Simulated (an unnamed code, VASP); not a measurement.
# Cross-check of SnO2 between VASP and the unnamed code, part 2 of 2

One calculation is typed for both programs; each brings its own data sets and cutoff. How far apart do they land?

VASP 6.6.1 and the unnamed code.

So far. Step 3 (unnamed code: single point, r2SCAN): The run ends at a pressure of 3.01 GPa, with forces up to 0.059 eV/Å.

### Step 6. VASP: single point, r2SCAN with rVV10

Level of this step: r2SCAN with rVV10; plane waves and PAW (Sn_d, O) (VASP).

With cell and atoms fixed, the geometry can't cause a difference; cores, projectors, grids and the points listed under the comparison can.

Input file INCAR:

```
SYSTEM = SnO2
PREC = Accurate
ENCUT = 520
EDIFF = 1E-06
NELM = 100
ISMEAR = 0
SIGMA = 0.02
LREAL = .FALSE.
ALGO = Normal
METAGGA = R2SCAN
LUSE_VDW = .TRUE.
IVDW_NL = 2
BPARAM = 11.95
CPARAM = 0.0093
LASPH = .TRUE.
NBANDS = 32
LORBIT = 11
LWAVE = .FALSE.
LCHARG = .FALSE.
KPAR = 4
```

Input file POSCAR:

```
SnO2
1.0
    4.7296275655      0.0000000000      0.0000000000
    0.0000000000      4.7285449634      0.0000000000
    0.0000000000      0.0000000000      3.1965360991
Sn O
2 4
Direct
    0.5000000000      0.5000000000      0.5000000000
    0.0000000000      0.0000000000      0.0000000000
    0.3052897217      0.3069189769      0.0000000000
    0.8052897217      0.1930810231      0.5000000000
    0.1947102783      0.8069189769      0.5000000000
    0.6947102783      0.6930810231      0.0000000000
```

Input file KPOINTS:

```
Automatic mesh
0
Gamma
5 5 8
0 0 0
```

Potentials, in the order of the species: Sn_d and O (LDA family, release 64).

The run is started by

```bash
$ mpirun -np 4 vasp_std
```

Numbers of over 12 decimals in the logs are rounded to 6 here.

Log:

```text
[banner, memory and clock lines left out]
running    4 mpi-ranks, on    1 nodes
[...]
|                                                                             |
|               ----> ADVICE to this user running VASP <----                  |
|                                                                             |
|     You have switched on vdW-DFT.                                           |
|     This routine was written and supplied by Jiri Klimes. We recommend      |
|     that you carefully read and cite the following publications:            |
|       J. Klimes, D.R. Bowler, A. Michelides                                 |
|          J. Phys.: Cond Matt. 22 022201 (2010)                              |
|       J. Klimes, D.R. Bowler, A. Michelides                                 |
|          Phys. Rev. B. 83, 195131 (2011)                                    |
|     and references therein.                                                 |
|                                                                             |

[...]
Total rVV10 correction in eV:      1.3390297    53.3177735
DAV:  13    -0.878292773402E+03    0.58013E-04   -0.12914E-04  3904   0.113E-01    0.391E-02
Total rVV10 correction in eV:      1.3391241    53.3177735
Total rVV10 correction in eV:      1.3391241    53.3177735
Total rVV10 correction in eV:      1.3391241    53.3177735
Total rVV10 correction in eV:      1.3391241    53.3177735
DAV:  14    -0.878292748837E+03    0.24565E-04   -0.98121E-05  3808   0.825E-02    0.408E-03
Total rVV10 correction in eV:      1.3391135    53.3177735
Total rVV10 correction in eV:      1.3391135    53.3177735
Total rVV10 correction in eV:      1.3391135    53.3177735
Total rVV10 correction in eV:      1.3391135    53.3177735
DAV:  15    -0.878292749381E+03   -0.54399E-06   -0.74354E-06  4040   0.191E-02
Total rVV10 correction in eV:      1.3390948    53.3177735
Total rVV10 correction in eV:      1.3390948    53.3177735
Total rVV10 correction in eV:      1.3390948    53.3177735
Total rVV10 correction in eV:      1.3390948    53.3177735
Total rVV10 correction in eV:      1.3391049    53.3177735
Total rVV10 correction in eV:      1.3391049    53.3177735
Total rVV10 correction in eV:      1.3391049    53.3177735
Total rVV10 correction in eV:      1.3391049    53.3177735
   1 F= -.87829275E+03 E0= -.87829275E+03  d E =-.241325E-21
```

Parts of OUTCAR (step 6):

```text
  Total        1.0858807      1.1250737      1.2640933      0.0000000      0.0000000      0.0000000
  in kB       24.3365272     25.2149136     28.3305906      0.0000000      0.0000000      0.0000000
  external PRESSURE =      25.9606771 kB  Pullay stress =       0.0000000 kB

 POSITION                                       TOTAL-FORCE (eV/Angst)
 -----------------------------------------------------------------------------------
      2.36481      2.36427      1.59827         0.000000      0.000000      0.000000
      0.00000      0.00000      0.00000         0.000000      0.000000      0.000000
      1.44391      1.45128      0.00000        -0.065473     -0.069924     -0.000000
      3.80872      0.91299      1.59827        -0.065473      0.069924      0.000000
      0.92091      3.81555      1.59827         0.065473     -0.069924     -0.000000
      3.28572      3.27726      0.00000         0.065473      0.069924      0.000000
 -----------------------------------------------------------------------------------
    total drift:                                0.000000      0.000000     -0.000000

  FREE ENERGIE OF THE ION-ELECTRON SYSTEM (eV)
  ---------------------------------------------------
  free  energy   TOTEN  =      -878.2927493809 eV

  energy  without entropy=     -878.2927493809  energy(sigma->0) =     -878.29274938

[... 3 further parts left out ...]
[key lines of the parts left out:]
E-fermi :   5.9019
```

The run ends at a pressure of 2.60 GPa, with forces up to 0.096 eV/Å.

### Step 7. The unnamed code: single point, r2SCAN with rVV10

The same cell, functional, mesh and smearing now go to the unnamed code, which takes its cutoff from its data sets.

Input file input.yaml:

```yaml
crystal:
  lattice:
    - [4.7296275655, 0.0, 0.0]
    - [0.0, 4.7285449634, 0.0]
    - [0.0, 0.0, 3.1965360991]
  atoms:
    - { symbol: Sn, position: [0.5, 0.5, 0.5] }
    - { symbol: Sn, position: [0.0, 0.0, 0.0] }
    - { symbol: O, position: [0.3052897217, 0.3069189769, 0.0] }
    - { symbol: O, position: [0.8052897217, 0.1930810231, 0.5] }
    - { symbol: O, position: [0.1947102783, 0.8069189769, 0.5] }
    - { symbol: O, position: [0.6947102783, 0.6930810231, 0.0] }
hamiltonian:
  xc: r2scan
  pseudopotentials: { kind: paw }
  dispersion: rvv10
kpoints:
  mp_grid: { grid: [5, 5, 8] }
scf:
  occupations: { method: gaussian, width: 0.02 }
  n_extra_bands: 5
output:
  forces: true
  stress: true
  eigenvalues: true
  write_density: true
  write_potential: true
  elf: true
  volumetric_format: npy
```

The run is started by

```bash
$ dft run input.yaml --threads 4 --pin off --max-ram 9216MiB --backend cpu --events-out ev --progress --plain --runs-dir out
```

Log:

```text
[...]
Crystal: 6 atoms, lattice volume = 71.488 Å³
Basis set: ecut = 500 eV, 1835 PW (Γ), exchange–correlation on 160×160×108 points (64 copies of the dense FFT grid, shifted against one another)
Bands: 31, of which v1, the nominal top of the filled ones, is band 26 counted from 1 (25 counted from 0)
Symmetry: 8 space group operations
[...]
k-points: 45 of 200
[...]
k-point 0: bands = [... 22 lower, 7.8759, 8.3040, 8.3090, 9.0792, 10.9813, 15.9549, 16.1287, 16.1316, ... 1 higher]
  k-point 1: bands = [... 22 lower, 7.3018, 8.3397, 8.3428, 8.9428, 11.9133, 16.2979, 16.7949, 16.7973, ... 1 higher]
  k-point 2: bands = [... 22 lower, 6.6464, 8.2322, 8.2335, 8.5585, 13.5712, 16.8295, 18.2850, 18.2850, ... 1 higher]
  k-point 44: bands = [... 22 lower, 8.0314, 8.0581, 8.1356, 8.1824, 14.9209, 15.0050, 18.5469, 18.9408, ... 1 higher]
[key lines of the parts left out:]
SCF converged after 7 iterations
Free energy (F): -14347.623344 eV
Fermi energy:    10.030220 eV
P = ⅓ Tr σ = 1.6130 GPa (16.130 kbar)
```

The job ended after 6.5 s (4 threads of Arm Neoverse V1, shared host; peak memory 0.63 GiB; 25 s of CPU time).

The run ends at a pressure of 1.61 GPa, with forces up to 0.071 eV/Å.

### Step 8. Comparison

The two programs side by side:

```
              quantity  unnamed  VASP  difference
        pressure (GPa)    1.61   2.60       -0.98
gap on the k mesh (eV)   1.902  1.925      -0.023
```

Forces (eV/Å; atoms numbered as in POSCAR):

```
atom        unnamed x, y, z           VASP x, y, z
 Sn1    0.000, 0.000, 0.000    0.000, 0.000, 0.000
 Sn2    0.000, 0.000, 0.000    0.000, 0.000, 0.000
  O3  -0.047, -0.053, 0.000  -0.065, -0.070, 0.000
  O4   -0.047, 0.053, 0.000   -0.065, 0.070, 0.000
  O5   0.047, -0.053, 0.000   0.065, -0.070, 0.000
  O6    0.047, 0.053, 0.000    0.065, 0.070, 0.000
```

The forces differ by 12 meV/Å r.m.s., which is 26.1 % of the r.m.s. force of 0.05 eV/Å (both taken over all components). The unnamed code's pressure holds a Pulay correction of 0.08 GPa; VASP's holds none.

### Step 9. VASP: single point, LDA

A single point gives forces, pressure and levels at one fixed geometry, so differences don't come from the geometry; what else differs is listed under the comparison.

The input asks for a relaxation, which ended at its first step since no free force or stress exceeded the threshold; so it serves as a single point.

Input file INCAR:

```
SYSTEM = SnO2
PREC = Accurate
ENCUT = 520
EDIFF = 1E-06
NELM = 120
ISMEAR = 0
SIGMA = 0.02
LREAL = .FALSE.
ALGO = Normal
GGA = CA
NBANDS = 64
LASPH = .TRUE.
LORBIT = 11
LWAVE = .FALSE.
LCHARG = .FALSE.
KPAR = 4
IBRION = 2
NSW = 60
ISIF = 3
EDIFFG = -0.01
POTIM = 0.4
```

Input file POSCAR:

```
SnO2
1.0
    5.0758711263      0.0000000000      0.0000000000
    0.0000000000      5.0758711263      0.0000000000
    0.0000000000      0.0000000000      5.0758711263
Sn O
4 8
Direct
    0.0000000000      0.5000000000      0.5000000000
    0.5000000000      0.5000000000      0.0000000000
    0.5000000000      0.0000000000      0.5000000000
    0.0000000000      0.0000000000      0.0000000000
    0.3392620320      0.1607379680      0.8392620320
    0.1607379680      0.8392620320      0.3392620320
    0.8392620320      0.3392620320      0.1607379680
    0.6607379680      0.6607379680      0.6607379680
    0.3392620320      0.3392620320      0.3392620320
    0.1607379680      0.6607379680      0.8392620320
    0.8392620320      0.1607379680      0.6607379680
    0.6607379680      0.8392620320      0.1607379680
```

Input file KPOINTS:

```
Automatic mesh
0
Gamma
5 5 5
0 0 0
```

The run is started by

```bash
$ mpirun -np 4 vasp_std
```

Log:

```text
[banner, memory and clock lines left out]
running    4 mpi-ranks, on    1 nodes
[...]
LDA part: xc-table for (Slater(with rela. corr.)+CA(PZ))
 , standard interpolation
 POSCAR, INCAR and KPOINTS ok, starting setup
[...]
entering main loop
       N       E                     dE             d eps       ncg     rms          rms(c)
DAV:   1     0.162485054849E+04    0.16249E+04   -0.47287E+04  1592   0.265E+03
DAV:   2     0.265043311839E+03   -0.13598E+04   -0.12852E+04  1472   0.819E+02
DAV:   3    -0.672669858960E+02   -0.33231E+03   -0.32326E+03  1560   0.288E+02
DAV:   4    -0.952237386205E+02   -0.27957E+02   -0.27641E+02  1760   0.926E+01
[...]
DAV:  12    -0.837219008514E+02   -0.17076E-04   -0.13278E-04  1760   0.661E-02    0.275E-02
DAV:  13    -0.837218902375E+02    0.10614E-04   -0.45873E-05  2000   0.650E-02    0.160E-03
DAV:  14    -0.837218906383E+02   -0.40077E-06   -0.41405E-06  1320   0.993E-03
   1 F= -.83721891E+02 E0= -.83721891E+02  d E =-.837219E+02
[...]
reached required accuracy - stopping structural energy minimisation
```

From OUTCAR (step 9):

```text
  Total       -0.0003867     -0.0003867     -0.0003867      0.0000000     -0.0000000     -0.0000000
  in kB       -0.0047376     -0.0047376     -0.0047376      0.0000000     -0.0000000     -0.0000000
  external PRESSURE =      -0.0047376 kB  Pullay stress =       0.0000000 kB

 POSITION                                       TOTAL-FORCE (eV/Angst)
 -----------------------------------------------------------------------------------
      0.00000      2.53794      2.53794        -0.000000     -0.000000      0.000000
      2.53794      2.53794      0.00000        -0.000000     -0.000000      0.000000
      2.53794      0.00000      2.53794        -0.000000     -0.000000      0.000000
      0.00000      0.00000      0.00000        -0.000000     -0.000000      0.000000
      1.72205      0.81589      4.25999         0.004451     -0.004451      0.004451
      0.81589      4.25999      1.72205        -0.004451      0.004451      0.004451
      4.25999      1.72205      0.81589         0.004451      0.004451     -0.004451
      3.35382      3.35382      3.35382        -0.004451     -0.004451     -0.004451
      1.72205      1.72205      1.72205         0.004451      0.004451      0.004451
      0.81589      3.35382      4.25999        -0.004451     -0.004451      0.004451
      4.25999      0.81589      3.35382         0.004451     -0.004451     -0.004451
      3.35382      4.25999      0.81589        -0.004451      0.004451     -0.004451
 -----------------------------------------------------------------------------------
    total drift:                               -0.000000      0.000000     -0.000000

  FREE ENERGIE OF THE ION-ELECTRON SYSTEM (eV)
  ---------------------------------------------------
  free  energy   TOTEN  =       -83.7218906383 eV

  energy  without entropy=      -83.7218906383  energy(sigma->0) =      -83.72189064

 reached required accuracy - stopping structural energy minimisation

[... 3 further parts left out ...]
[key lines of the parts left out:]
E-fermi :   7.1631
```

### Step 10. The unnamed code: single point, LDA

The same cell, functional (in two slightly different forms), mesh and smearing now go to the unnamed code, which takes its cutoff from its data sets.

Input file input.yaml:

```yaml
crystal:
  lattice:
    - [5.07587113, 0.0, 0.0]
    - [0.0, 5.07587113, 0.0]
    - [0.0, 0.0, 5.07587113]
  atoms:
    - { symbol: Sn, position: [0.0, 0.5, 0.5] }
    - { symbol: Sn, position: [0.5, 0.5, 0.0] }
    - { symbol: Sn, position: [0.5, 0.0, 0.5] }
    - { symbol: Sn, position: [0.0, 0.0, 0.0] }
    - { symbol: O, position: [0.33926203, 0.16073797, 0.83926203] }
    - { symbol: O, position: [0.16073797, 0.83926203, 0.33926203] }
    - { symbol: O, position: [0.83926203, 0.33926203, 0.16073797] }
    - { symbol: O, position: [0.66073797, 0.66073797, 0.66073797] }
    - { symbol: O, position: [0.33926203, 0.33926203, 0.33926203] }
    - { symbol: O, position: [0.16073797, 0.66073797, 0.83926203] }
    - { symbol: O, position: [0.83926203, 0.16073797, 0.66073797] }
    - { symbol: O, position: [0.66073797, 0.83926203, 0.16073797] }
hamiltonian:
  xc: lda
  pseudopotentials: { kind: paw }
kpoints:
  mp_grid: { grid: [5, 5, 5] }
scf:
  occupations: { method: gaussian, width: 0.02 }
  n_extra_bands: 7
output:
  forces: true
  stress: true
  eigenvalues: true
  write_density: true
  write_potential: true
  elf: true
  volumetric_format: npy
```

The run is started by

```bash
$ dft run input.yaml --threads 4 --pin off --max-ram 9216MiB --backend cpu --events-out ev --progress --plain --runs-dir out
```

Log:

```text
[...]
Crystal: 12 atoms, lattice volume = 130.777 Å³
Basis set: ecut = 420 eV, 2517 PW (Γ)
Bands: 59, of which v1, the nominal top of the filled ones, is band 52 counted from 1 (51 counted from 0)
Symmetry: 24 space group operations
[...]
k-points: 11 of 125
[...]
k-point 0: bands = [... 48 lower, 10.3357, 10.5346, 10.5346, 10.5346, 11.6635, 16.7827, 16.7827, 16.7827, ... 3 higher]
  k-point 1: bands = [... 48 lower, 10.1489, 10.4522, 10.4767, 10.5642, 12.6311, 16.2006, 16.2973, 16.5641, ... 3 higher]
  k-point 2: bands = [... 48 lower, 10.0385, 10.2467, 10.5809, 10.6069, 14.0427, 15.3042, 15.7445, 16.0298, ... 3 higher]
  k-point 10: bands = [... 48 lower, 9.9883, 9.9933, 10.0771, 10.0771, 15.6951, 15.9218, 15.9218, 15.9566, ... 3 higher]
[key lines of the parts left out:]
SCF converged after 7 iterations
Free energy (F): -27959.864389 eV
Fermi energy:    11.139086 eV
P = ⅓ Tr σ = -1.0515 GPa (-10.515 kbar)
```

The job ended after 2.2 s (4 threads; peak memory 0.49 GiB; 8 s of CPU time).

The run ends at a pressure of -1.05 GPa, with forces up to 0.0065 eV/Å.

### Step 11. Side by side

What differs besides the data sets and the points named for the pairs above, as far as they apply: the two LDA forms differ slightly; the cutoff is 420 eV in the unnamed code and 520 eV in VASP; the unnamed code makes its cores anew for this functional, VASP keeps those of its LDA data sets. Total energies have different zeros and are not compared.

The two programs side by side:

```
              quantity  unnamed  VASP  difference
        pressure (GPa)   -1.05   0.00       -1.05
gap on the k mesh (eV)   1.050  1.086      -0.036
```

The unnamed code's pressure holds a Pulay correction of 1.24 GPa; VASP's holds none.

### Step 12. What moves the difference

The difference is large enough to ask for its cause, so further runs change the set-up of one program at a time, as the table lists.

```
                                                           run  difference in pressure (GPa)
                                                      as above                          -1.1
cores kept as stored, as VASP does, whose cores stay as stored                         -0.95
                            unnamed's all-electron LAPW method                         -0.99
                      unnamed's larger PAW set (cutoff 900 eV)                         -0.98
                   norm-conserving potentials (cutoff 1143 eV)                         -0.57
```

Wall times of the further runs, in the table's order: the unnamed code 1.6 s, the unnamed code 35 s, the unnamed code 5.3 s and the unnamed code 5.2 s, on 4 threads of Arm Neoverse V1, shared host.

### Step 13. What came out

```json
{
  "r.m.s. force difference (single point, r2SCAN)": "11 meV/Å",
  "difference in pressure (single point, r2SCAN)": "-0.88 GPa",
  "r.m.s. force difference (single point, r2SCAN with rVV10)": "12 meV/Å",
  "difference in pressure (single point, r2SCAN with rVV10)": "-0.98 GPa",
  "difference in pressure (single point, LDA)": "-1.1 GPa"
}
```

In words: The difference in pressure is -1.1 GPa (single point, LDA), beyond the 1 GPa picked in this series as the mark of a large difference. For single point, r2SCAN: no further run halves the r.m.s. force difference; only the unnamed code's side was varied. The all-electron run, which needs no data set, lies 12 meV/Å from VASP, against 11 for the unnamed code's PAW result. For single point, LDA: norm-conserving potentials (cutoff 1143 eV) cuts the difference in pressure from -1.1 to -0.57 GPa; whether that points to the cause isn't shown, since only the unnamed code's side was varied. The all-electron run, which needs no data set, lies 0.99 GPa from VASP and 0.062 GPa from the unnamed code's PAW result, so it sides with the unnamed code. 2 further runs on this material are not shown. How closely two codes agree says nothing of how well the functional describes the real material.

[Lines on the potential files, build, host, timing and source positions are cut from VASP's logs without a mark.]

[Logs are printed without paths, hosts, clocks, repeated set-up lines and the standing remarks that a program may print on its own settings, such as how far it seeks lower states.]

[Hosts, paths, dates, database ids (printed as entryN), source tags and the programs' standing remarks are cut or masked in the printed files.]
